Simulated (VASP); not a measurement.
Method: revTPSS meta-GGA, VASP's PBE PAW potentials (set 64) (plane waves; VASP). For the first row: Settings: 520 eV cut-off, 10×10×10 Γ-centred mesh, first-order Methfessel-Paxton smearing of 0.10 eV, potentials Ba_sv.

```csv
system,energy (eV/atom)
Ba (bcc),20.3784
Ba atom,22.4661
```

Atoms are spin-polarised in a large box without symmetry, with the spin fixed by Hund's rule, and may not be in the lowest state of each functional; no zero-point energy is added.

The cohesive energy of Ba is the energy of the free atom less that of the crystal per atom: 22.4661 − (20.3784) = 2.088 eV/atom. Measured: 1.910 eV/atom at 0 K (as given by Daniel Mejia-Rodriguez et al., Physical Review B (2018), arXiv:1807.09216; static lattice: zero-point vibration energy added).

The compound is Ba in the bcc structure.
